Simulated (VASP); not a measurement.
# PbF2 (Aea2) in VASP: single point with LDA

Aim: the single point of PbF2 with LDA.

Everything below comes from runs of VASP 6.6.1. Logs are shortened: lines on timing, memory, paths and dates and some standing lists are left out, and cuts for length are marked.

## (1) The cell of the first run

The structure is orthorhombic, space group Aea2 (No. 41). Conventional cell: a = 6.024 Å, b = 6.004 Å, c = 6.023 Å, α = 90.00°, β = 90.00°, γ = 90.00°. Pb (site symmetry 2) has 8 F at 2.54 to 2.72 Å within 3.4 Å. F (site symmetry 1) has 4 Pb at 2.54 to 2.72 Å and 6 F at 3.01 to 3.02 Å within 3.4 Å.

## (2) Single point, LDA

INCAR reads:

```
SYSTEM = PbF2
PREC = Accurate
ENCUT = 520
EDIFF = 1E-6
ISMEAR = 0
SIGMA = 0.01
LREAL = .FALSE.
LASPH = .TRUE.
NELM = 100
ALGO = Normal
ISIF = 2
LWAVE = .FALSE.
LCHARG = .FALSE.
GGA = CA
NBANDS = 37
LUSENCCL = .FALSE.
```

KPOINTS reads:

```
regular mesh
0
G
  4 4 4
  0 0 0
```

POSCAR reads:

```
PbF2
1.0
    6.0240560000      0.0000000000      0.0000000000
    0.0000000000      3.0020500000      3.0112850000
    0.0000000000     -3.0020500000      3.0112850000
Pb F
2 4
Direct
    0.5000000000      0.9774790000      0.9774790000
    0.0000000000      0.4774790000      0.4774790000
    0.7647730000      0.9736080000      0.4586660000
    0.2352270000      0.4586660000      0.9736080000
    0.7352270000      0.4736080000      0.9586660000
    0.2647730000      0.9586660000      0.4736080000
```

Potentials or basis: VASP PAW LDA potentials, release 64 (Pb_d, F).

Run with:

```console
cat potpaw_LDA.64/Pb_d/POTCAR potpaw_LDA.64/F/POTCAR > POTCAR
mpirun -np 1 vasp_std > vasp.out
```

OUTCAR:

```text
SYSTEM = PbF2
   PREC = Accurate
   ENCUT = 520
   EDIFF = 1E-6
   ISMEAR = 0
   LREAL = .FALSE.
   LASPH = .TRUE.
   NELM = 100
   ISIF = 2
   GGA = CA

 ion  position               nearest neighbor table
   1  0.500  0.977  0.977-   5 2.54   6 2.54   6 2.57   5 2.57   3 2.59   4 2.59   4 2.72   3 2.72

   2  0.000  0.477  0.477-   3 2.54   4 2.54   4 2.57   3 2.57   5 2.59   6 2.59   5 2.72   6 2.72

   3  0.765  0.974  0.459-   2 2.54   2 2.57   1 2.59   1 2.72
   4  0.235  0.459  0.974-   2 2.54   2 2.57   1 2.59   1 2.72
   5  0.735  0.474  0.959-   1 2.54   1 2.57   2 2.59   2 2.72
   6  0.265  0.959  0.474-   1 2.54   1 2.57   2 2.59   2 2.72

  LATTYP: Found a base centered orthorhombic cell.
 ALAT       =     6.0041000000
 B/A-ratio  =     1.0030762312
 C/A-ratio  =     1.0033237288

  Lattice vectors:

 A1 = (   0.0000000000,   3.0020500000,  -3.0112850000)
 A2 = (   0.0000000000,   3.0020500000,   3.0112850000)
 A3 = (   6.0240560000,   0.0000000000,   0.0000000000)

Analysis of symmetry for initial positions (statically):
=====================================================================
 Subroutine PRICEL returns:
 Original cell was already a primitive cell.

 Routine SETGRP: Setting up the symmetry group for a
 base centered orthorhombic supercell.

 Subroutine GETGRP returns: Found  4 space group operations
 (whereof  2 operations were pure point group operations)
 out of a pool of  8 trial point group operations.

The static configuration has the point symmetry C_2 .
 The point group associated with its full space group is C_2v.

Analysis of symmetry for dynamics (positions and initial velocities):
=====================================================================
 Subroutine PRICEL returns:
 Original cell was already a primitive cell.

 Routine SETGRP: Setting up the symmetry group for a
 base centered orthorhombic supercell.

 Subroutine GETGRP returns: Found  4 space group operations
 (whereof  2 operations were pure point group operations)
 out of a pool of  8 trial point group operations.

The dynamic configuration has the point symmetry C_2 .
 The point group associated with its full space group is C_2v.

 Subroutine INISYM returns: Found  4 space group operations
 (whereof  2 operations are pure point group operations),
 and found     1 'primitive' translations

----------------------------------------------------------------------------------------

                                     Primitive cell

  volume of cell :     108.9153

[... 96 lines left out ...]
   IBRION =     -1    ionic relax: 0-MD 1-quasi-New 2-CG
   NFREE  =      0    steps in history (QN), initial steepest desc. (CG)
   ISIF   =      2    stress and relaxation
   ISYM   =      2    0-nonsym 1-usesym 2-fastsym
   POTIM  = 0.5000    time-step for ionic-motion
   TEBEG  =    0.0;   TEEND  =   0.0 temperature during run
   PSTRESS=    0.0 pullay stress
   NELECT =      56.0000    total number of electrons
   NUPDOWN=      -1.0000    fix difference up-down
   EMIN   =  10.00;   EMAX   =-10.00  energy-range for DOS
   EFERMI =   0.00;   METHOD = LEGACY
   ISMEAR =     0;   SIGMA  =   0.01  broadening in eV -4-tet -1-fermi 0-gaus
   EFERMI_NEDOS =   21; number of points for ismear=-14 and -15
   IALGO  =     38    algorithm
   IMIX   =      4    mixing-type and parameters
     AMIX     =   0.40;   BMIX     =  1.00
     AMIX_MAG =   1.60;   BMIX_MAG =  1.00
  volume/ion in A,a.u.               =      18.15       122.50
  Fermi-wavevector in a.u.,A,eV,Ry     =   1.311519  2.478412 23.403137  1.720082
  Thomas-Fermi vector in A             =   2.441975
   LORBIT       =      0    0 simple, 1 ext, 2 COOP (PROOUT), +10 PAW based schemes
   GGA     = CA    functional components
   LHFCALC =     F    Hartree Fock is set to
   AEXX    =    0.0000 exact exchange contribution
   IVDW    =     0    specifies the selected vdW correction
   LEPSILON=     F    determine dielectric tensor
   LRPA    =     F    only Hartree local field effects (RPA)
 non-spin polarized calculation
 Gauss-broadening in eV      SIGMA  =   0.01
  energy-cutoff  :      520.00
  volume of cell :      108.92
 maximum number of plane-waves:      2950
 NGX is ok and might be reduce to    48
   NGX = 23   NGY = 15   NGZ = 15

 number of electron      56.0000005 magnetization

 Free energy of the ion-electron system (eV)
  ---------------------------------------------------
  ext. energy  EPLUGINS =         0.00000000
  ---------------------------------------------------
  free energy    TOTEN  =       -31.65376685 eV

  energy without entropy =      -31.65376685  energy(sigma->0) =      -31.65376685

 E-fermi :   1.0883     XC(G=0):  -9.8411

 val. band max:        0.9997598082   @ k =   0.5000   0.5000   0.5000
 cond. band min:       5.1991124266   @ k =   0.0000   0.0000   0.0000
 fundamental gap:      4.1993526183
 Fermi energy:         1.0882936884

 k-point     1 :       0.0000    0.0000    0.0000
  band No.  band energies     occupation
      1     -19.3998      2.00000
      2     -19.1355      2.00000
      3     -19.0354      2.00000
      4     -18.8171      2.00000
      5     -13.3192      2.00000
      6     -13.3177      2.00000
[... 829 lines left out ...]
     36      10.7989      0.00000
     37      15.0163      0.00000

------------------------ aborting loop because EDIFF is reached ----------------------------------------

  FORCE on cell =-STRESS in cart. coord.  units (eV):
  Direction    XX          YY          ZZ          XY          YZ          ZX
  --------------------------------------------------------------------------------------
  -------------------------------------------------------------------------------------
  Total       -4.7103370     -4.6377317     -4.7071079      0.0000000      0.0000000      0.0000000
  in kB      -69.2905134    -68.2224677    -69.2430133      0.0000000      0.0000000      0.0000000
  external PRESSURE =     -68.9186648 kB  Pullay stress =       0.0000000 kB

 VOLUME and BASIS-vectors are now :
 -----------------------------------------------------------------------------
  energy-cutoff  :      520.00
  volume of cell :      108.92
      direct lattice vectors                 reciprocal lattice vectors
     6.024056000  0.000000000  0.000000000     0.166001113  0.000000000 -0.000000000
     0.000000000  3.002050000  3.011285000    -0.000000000  0.166552856  0.166042072
     0.000000000 -3.002050000  3.011285000     0.000000000 -0.166552856  0.166042072

 POSITION                                       TOTAL-FORCE (eV/Angst)
 -----------------------------------------------------------------------------------
      3.01203      0.00000      5.88694         0.000000      0.000000     -0.008361
      0.00000      0.00000      2.87565         0.000000      0.000000     -0.008361
      4.60704      1.54588      4.31299        -0.026749     -0.030596      0.004181
      1.41702     -1.54588      4.31299         0.026749      0.030596      0.004181
      4.42905     -1.45617      4.31299         0.026749     -0.030596      0.004181
      1.59501      1.45617      4.31299        -0.026749      0.030596      0.004181
 -----------------------------------------------------------------------------------
    total drift:                                0.000000      0.000002      0.003906

  FREE ENERGIE OF THE ION-ELECTRON SYSTEM (eV)
  ---------------------------------------------------
  free  energy   TOTEN  =       -31.6537668476 eV

  energy  without entropy=      -31.6537668476  energy(sigma->0) =      -31.65376685
```

Run time: 71 s. Hardware: 1 × NVIDIA H100 80GB with 1 thread of AMD EPYC 7R13 (Zen 3), shared host; peak memory 1.3 GiB.

Results:

* Free energy: -31.6538 eV
* Pressure: -6.9 GPa
* Largest force: 0.041 eV/Å
* Band gap on the k mesh: 4.20 eV

Forces in eV/Å, atoms in the order of the input:
```
Pb   0.000  0.000 -0.008
Pb   0.000  0.000 -0.008
F   -0.027 -0.031  0.004
F    0.027  0.031  0.004
F    0.027 -0.031  0.004
F   -0.027  0.031  0.004
```

Levels at points of the mesh, in eV from the valence-band top:
| k point | band 24 | band 25 | band 26 | band 27 | band 28 | band 29 | band 30 | band 31 | band 32 | band 33 |
| --- | --- | --- | --- | --- | --- | --- | --- | --- | --- | --- |
| (0.00, 0.00, 0.00) | -1.76 | -1.42 | -1.38 | -1.33 | -0.17 | 4.20 | 6.48 | 6.54 | 6.54 | 7.55 |
| (0.50, 0.00, 0.00) | -1.61 | -1.48 | -1.48 | -0.91 | -0.91 | 4.82 | 4.82 | 7.10 | 7.10 | 7.10 |
| (0.00, 0.50, 0.00) | -1.85 | -1.46 | -1.46 | -0.22 | -0.22 | 5.23 | 5.23 | 6.46 | 6.46 | 7.33 |
| (0.50, 0.50, 0.00) | -1.94 | -1.93 | -1.93 | -0.03 | -0.03 | 4.80 | 4.80 | 7.26 | 7.26 | 7.43 |
| (0.00, 0.50, 0.50) | -1.37 | -1.37 | -1.36 | -0.15 | -0.13 | 4.21 | 4.21 | 7.44 | 7.53 | 7.54 |
| (0.50, 0.50, 0.50) | -1.43 | -1.32 | -1.32 | 0.00 | 0.00 | 5.78 | 5.78 | 5.79 | 5.79 | 7.16 |

Caveat: the cell stands under tension; spin-orbit coupling is left out, which moves the levels of the heavy elements. A k mesh can miss the band edges.
